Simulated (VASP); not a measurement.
# LiZn (Fd-3m) in VASP: notebook

Runs on LiZn. Level: r2SCAN. Tasks: single point, relaxation of cell and atoms.

Program: VASP 6.6.1. These are calculated values, not measurements. Logs are shortened: lines on timing, memory, paths and dates and some standing lists are left out, and cuts for length are marked.

**1. The crystal as given**

Symmetry: Fd-3m, No. 227, cubic system. Conventional cell: a = 6.097 Å, b = 6.097 Å, c = 6.097 Å, α = 90.00°, β = 90.00°, γ = 90.00°. Li (site symmetry -43m) is surrounded by 4 Zn at 2.64 Å and 4 Li at 2.64 Å. Zn (site symmetry -43m) is surrounded by 4 Li at 2.64 Å and 4 Zn at 2.64 Å.

**2. Single point, r2SCAN**

The input, POSCAR:

```
LiZn
1.0
    4.3111969228      0.0000000000      0.0000000000
    2.1555984614      3.7336060559      0.0000000000
    2.1555984614      1.2445353520      3.5200775472
Li Zn
2 2
Direct
    0.0000000000      0.0000000000      0.0000000000
    0.2500000000      0.2500000000      0.2500000000
    0.5000000000      0.5000000000      0.5000000000
    0.7500000000      0.7500000000      0.7500000000
```

The input, INCAR.step1:

```
PREC     = Accurate       # precision mode
ENCUT    = 520            # plane-wave cutoff, eV
ISMEAR   = -1             # smearing method
SIGMA    = 0.1            # smearing width, eV
LREAL    = F              # projectors in reciprocal space
LASPH    = T              # aspherical terms in the spheres
NELM     = 100            # most SCF steps
NBANDS   = 23             # bands
GGA      = PE             # functional
ALGO     = Normal         # electronic algorithm
EDIFF    = 1E-4           # SCF threshold, eV
LWAVE    = T              # write WAVECAR
LCHARG   = F              # write CHGCAR
```

The input, INCAR.step2:

```
PREC     = Accurate       # precision mode
ENCUT    = 520            # plane-wave cutoff, eV
EDIFF    = 1E-6           # SCF threshold, eV
ISMEAR   = -1             # smearing method
SIGMA    = 0.1            # smearing width, eV
LREAL    = F              # projectors in reciprocal space
LASPH    = T              # aspherical terms in the spheres
NELM     = 100            # most SCF steps
ALGO     = Normal         # electronic algorithm
ISIF     = 2              # what is computed and relaxed
LWAVE    = F              # write WAVECAR
LCHARG   = F              # write CHGCAR
METAGGA  = R2SCAN         # meta-GGA
LMIXTAU  = T            
NBANDS   = 23             # bands
ISTART   = 1
```

The input, KPOINTS:

```
regular mesh
0
Gamma
  7 7 7
```

Potentials or basis: VASP PAW PBE potentials, release 64 (Li_sv, Zn).

On the command line:

```console
> cat potpaw_PBE.64/Li_sv/POTCAR potpaw_PBE.64/Zn/POTCAR > POTCAR
> cp INCAR.step1 INCAR
> mpirun -np 1 vasp_std > vasp.out
> cp INCAR.step2 INCAR
> mpirun -np 1 vasp_std > vasp.out
```

OUTCAR:

```text
PREC = Accurate
   ENCUT = 520
   EDIFF = 1E-6
   ISMEAR = -1
   LREAL = F
   LASPH = T
   NELM = 100
   ISIF = 2
   METAGGA = R2SCAN
   ISTART = 1

 ion  position               nearest neighbor table
   1  0.000  0.000  0.000-   4 2.64   4 2.64   4 2.64   4 2.64
   2  0.250  0.250  0.250-   3 2.64   3 2.64   3 2.64   3 2.64
   3  0.500  0.500  0.500-   2 2.64   4 2.64   4 2.64   2 2.64   4 2.64   2 2.64   2 2.64   4 2.64

   4  0.750  0.750  0.750-   3 2.64   1 2.64   3 2.64   1 2.64   1 2.64   3 2.64   3 2.64   1 2.64

  LATTYP: Found a face centered cubic cell.
 ALAT       =     6.0969531583

  Lattice vectors:

 A1 = (   4.3111969228,   0.0000000000,   0.0000000000)
 A2 = (   2.1555984614,   3.7336060559,   0.0000000000)
 A3 = (   2.1555984614,   1.2445353520,   3.5200775472)

Analysis of symmetry for initial positions (statically):
=====================================================================
 Subroutine PRICEL returns:
 Original cell was already a primitive cell.

 Routine SETGRP: Setting up the symmetry group for a
 face centered cubic supercell.

 Subroutine GETGRP returns: Found 48 space group operations
 (whereof 24 operations were pure point group operations)
 out of a pool of 48 trial point group operations.

The static configuration has the point symmetry T_d .
 The point group associated with its full space group is O_h .

Analysis of symmetry for dynamics (positions and initial velocities):
=====================================================================
 Subroutine PRICEL returns:
 Original cell was already a primitive cell.

 Routine SETGRP: Setting up the symmetry group for a
 face centered cubic supercell.

 Subroutine GETGRP returns: Found 48 space group operations
 (whereof 24 operations were pure point group operations)
 out of a pool of 48 trial point group operations.

The dynamic configuration has the point symmetry T_d .
 The point group associated with its full space group is O_h .

 Subroutine INISYM returns: Found 48 space group operations
 (whereof 24 operations are pure point group operations),
 and found     1 'primitive' translations

----------------------------------------------------------------------------------------

                                     Primitive cell
[... 85 lines left out ...]
   LNONCOLLINEAR =      F non collinear calculations
   LSORBIT =      F    spin-orbit coupling
   LASPH  =      T    aspherical Exc in radial PAW
   ENCUT  =  520.0 eV  38.22 Ry    6.18 a.u.   8.02  8.02  8.02*2*pi/ulx,y,z
   NELM   =    100;   NELMIN=  2; NELMDL=  0     # of ELM steps
   EDIFF  = 0.1E-05   stopping-criterion for ELM
   LREAL  =      F    real-space projection
   EDIFFG = 0.1E-04   stopping-criterion for IOM
   NSW    =      0    number of steps for IOM
   IBRION =     -1    ionic relax: 0-MD 1-quasi-New 2-CG
   NFREE  =      0    steps in history (QN), initial steepest desc. (CG)
   ISIF   =      2    stress and relaxation
   ISYM   =      2    0-nonsym 1-usesym 2-fastsym
   POTIM  = 0.5000    time-step for ionic-motion
   TEBEG  =    0.0;   TEEND  =   0.0 temperature during run
   PSTRESS=    0.0 pullay stress
   NELECT =      30.0000    total number of electrons
   NUPDOWN=      -1.0000    fix difference up-down
   EMIN   =  10.00;   EMAX   =-10.00  energy-range for DOS
   EFERMI =   0.00;   METHOD = LEGACY
   ISMEAR =    -1;   SIGMA  =   0.10  broadening in eV -4-tet -1-fermi 0-gaus
   EFERMI_NEDOS =   21; number of points for ismear=-14 and -15
   IALGO  =     38    algorithm
   IMIX   =      4    mixing-type and parameters
     AMIX     =   0.40;   BMIX     =  1.00
     AMIX_MAG =   1.60;   BMIX_MAG =  1.00
  volume/ion in A,a.u.               =      14.17        95.59
  Fermi-wavevector in a.u.,A,eV,Ry     =   1.324410  2.502772 23.865453  1.754061
  Thomas-Fermi vector in A             =   2.453946
   LORBIT       =      0    0 simple, 1 ext, 2 COOP (PROOUT), +10 PAW based schemes
   METAGGA = R2SCAN    functional components
   LHFCALC =     F    Hartree Fock is set to
   AEXX    =    0.0000 exact exchange contribution
   IVDW    =     0    specifies the selected vdW correction
   LEPSILON=     F    determine dielectric tensor
   LRPA    =     F    only Hartree local field effects (RPA)
 non-spin polarized calculation
  energy-cutoff  :      520.00
  volume of cell :       56.66
 maximum number of plane-waves:      1541
   NGX = 17   NGY = 17   NGZ = 17

 number of electron      30.0000017 magnetization

 Free energy of the ion-electron system (eV)
  ---------------------------------------------------
  ext. energy  EPLUGINS =         0.00000000
  ---------------------------------------------------
  free energy    TOTEN  =       -23.46730109 eV

  energy without entropy =      -23.41090780  energy(sigma->0) =      -23.43910445

 E-fermi :   2.1302     XC(G=0): -10.8043

 val. band max:        2.1012370340   @ k =  -0.4286   0.2857   0.1429
 cond. band min:       2.2159207304   @ k =  -0.4286   0.1429   0.0000
 fundamental gap:      0.1146836964
 Fermi energy:         2.1301694258

 k-point     1 :       0.0000    0.0000    0.0000
  band No.  band energies     occupation
      1     -45.3713      2.00000
      2     -45.3121      2.00000
      3      -6.0563      2.00000
      4      -5.4462      2.00000
      5      -5.4462      2.00000
      6      -5.4462      2.00000
[... 509 lines left out ...]
     22      13.5664      0.00000
     23      13.8161      0.00000

------------------------ aborting loop because EDIFF is reached ----------------------------------------

  FORCE on cell =-STRESS in cart. coord.  units (eV):
  Direction    XX          YY          ZZ          XY          YZ          ZX
  --------------------------------------------------------------------------------------
  -------------------------------------------------------------------------------------
  Total       -0.0983812     -0.0983812     -0.0983812      0.0000000     -0.0000000      0.0000000
  in kB       -2.7819177     -2.7819177     -2.7819177      0.0000000     -0.0000000      0.0000000
  external PRESSURE =      -2.7819177 kB  Pullay stress =       0.0000000 kB

 VOLUME and BASIS-vectors are now :
 -----------------------------------------------------------------------------
  energy-cutoff  :      520.00
  volume of cell :       56.66
      direct lattice vectors                 reciprocal lattice vectors
     4.311196923  0.000000000  0.000000000     0.231954146 -0.133918789 -0.094694884
     2.155598461  3.733606056  0.000000000     0.000000000  0.267837577 -0.094694884
     2.155598461  1.244535352  3.520077547     0.000000000  0.000000000  0.284084651

 POSITION                                       TOTAL-FORCE (eV/Angst)
 -----------------------------------------------------------------------------------
      0.00000      0.00000      0.00000        -0.000000     -0.000000     -0.000000
      2.15560      1.24454      0.88002         0.000000      0.000000      0.000000
      4.31120      2.48907      1.76004         0.000000      0.000000      0.000000
      6.46680      3.73361      2.64006        -0.000000     -0.000000     -0.000000
 -----------------------------------------------------------------------------------
    total drift:                                0.000000      0.000000     -0.000000

  FREE ENERGIE OF THE ION-ELECTRON SYSTEM (eV)
  ---------------------------------------------------
  free  energy   TOTEN  =       -23.4673010891 eV

  energy  without entropy=      -23.4109078049  energy(sigma->0) =      -23.43910445
```

Run time: 47 s. Hardware: 1 thread of Intel Xeon Platinum 8559C (Emerald Rapids), shared host; peak memory 0.19 GiB.

What came out:

```
Free energy            : -23.4673 eV
Band gap on the k mesh : none (metal or under the smearing width)
```

Caveat: the cutoff is under 1.25 times the usual one of these potentials, so pressure, stress and relaxed cells hold a basis-set (Pulay) error; the PAW data sets were made with another functional, which shifts forces and pressure a little.

**3. Relaxation of cell and atoms, r2SCAN**

This run uses another cell than the first one, of 15.14 Å³/atom, 1.069 times its volume.

The input, POSCAR:

```
LiZn
1.0
    4.4081040000      0.0000000000      0.0000000000
    2.2040520000      3.8175300465      0.0000000000
    2.2040520000      1.2725100155      3.5992018444
Li Zn
2 2
Direct
    0.0000000000      0.0000000000      0.0000000000
    0.2500000000      0.2500000000      0.2500000000
    0.5000000000      0.5000000000      0.5000000000
    0.7500000000      0.7500000000      0.7500000000
```

The input, INCAR.step1:

```
SYSTEM = LiZn
PREC = Accurate ; ENCUT = 600
ISMEAR = -1 ; SIGMA = 0.1
LREAL = .False. ; LASPH = .True.
NELM = 100 ; GGA = PE
ALGO = Normal ; EDIFF = 1E-4
LWAVE = .True. ; LCHARG = .False.
```

The input, INCAR.step2:

```
SYSTEM = LiZn
PREC = Accurate ; ENCUT = 600
EDIFF = 1E-6 ; ISMEAR = -1
SIGMA = 0.1 ; LREAL = .False.
LASPH = .True. ; NELM = 100
ALGO = Normal ; ISIF = 8
LWAVE = .False. ; LCHARG = .False.
METAGGA = R2SCAN ; LMIXTAU = .True.
IBRION = 2 ; NSW = 50
EDIFFG = -0.03 ; ISTART = 1
```

The input, KPOINTS:

```
Automatic mesh
0
Gamma
  7 7 7
  0 0 0
```

Potentials or basis: VASP PAW PBE potentials, release 64 (Li_sv, Zn).

On the command line:

```console
> cat potpaw_PBE.64/Li_sv/POTCAR potpaw_PBE.64/Zn/POTCAR > POTCAR
> cp INCAR.step1 INCAR
> mpirun -np 1 vasp_std > vasp.out
> cp INCAR.step2 INCAR
> mpirun -np 1 vasp_std > vasp.out
```

It took 4 min on 1 thread of Intel Xeon Platinum 8559C (Emerald Rapids), shared host; peak memory 0.24 GiB.

The run converged. Its results:

* Free energy: -23.4759 eV
* Relaxed volume: 14.05 Å³/atom
* Relaxed cell: a = 4.300 Å, b = 4.300 Å, c = 4.300 Å, α = 60.00°, β = 60.00°, γ = 60.00°
* Space group after relaxing (to 0.05 Å): Fd-3m (No. 227)
* Energy gained by relaxing: 10.8 meV/atom
* Ionic steps: 4
* Pressure after relaxing: -0.1 GPa
* Band gap on the k mesh: none (metal or under the smearing width)

Step by step:
```
step  energy change (eV)  largest force (eV/Å)  pressure (GPa)  volume (Å³)
   1              0.0000                0.0000           -2.85        60.57
   2             -0.0317                0.0000           -1.74        58.24
   3             -0.0393                0.0000            1.08        55.05
   4             -0.0431                0.0000           -0.14        56.21
```

Final structure:
```
Li Zn
1.0
     4.29976    0.00000    0.00000
     2.14988    3.72370    0.00000
     2.14988    1.24123    3.51074
Li Zn
2 2
Cartesian
  0.0000 0.0000 0.0000
  2.1499 1.2412 0.8777
  4.2998 2.4825 1.7554
  6.4496 3.7237 2.6331
```

Levels at points of the mesh, in eV from the Fermi level:
```
           k point  band 12  band 13  band 14  band 15  band 16  band 17  band 18  band 19
(0.00, 0.00, 0.00)    -6.93    -6.93     3.76     3.76     3.76     3.91     3.91     3.91
```

Caveat: the cutoff is under 1.25 times the usual one of these potentials, so pressure, stress and relaxed cells hold a basis-set (Pulay) error; the PAW data sets were made with another functional, which shifts forces and pressure a little.
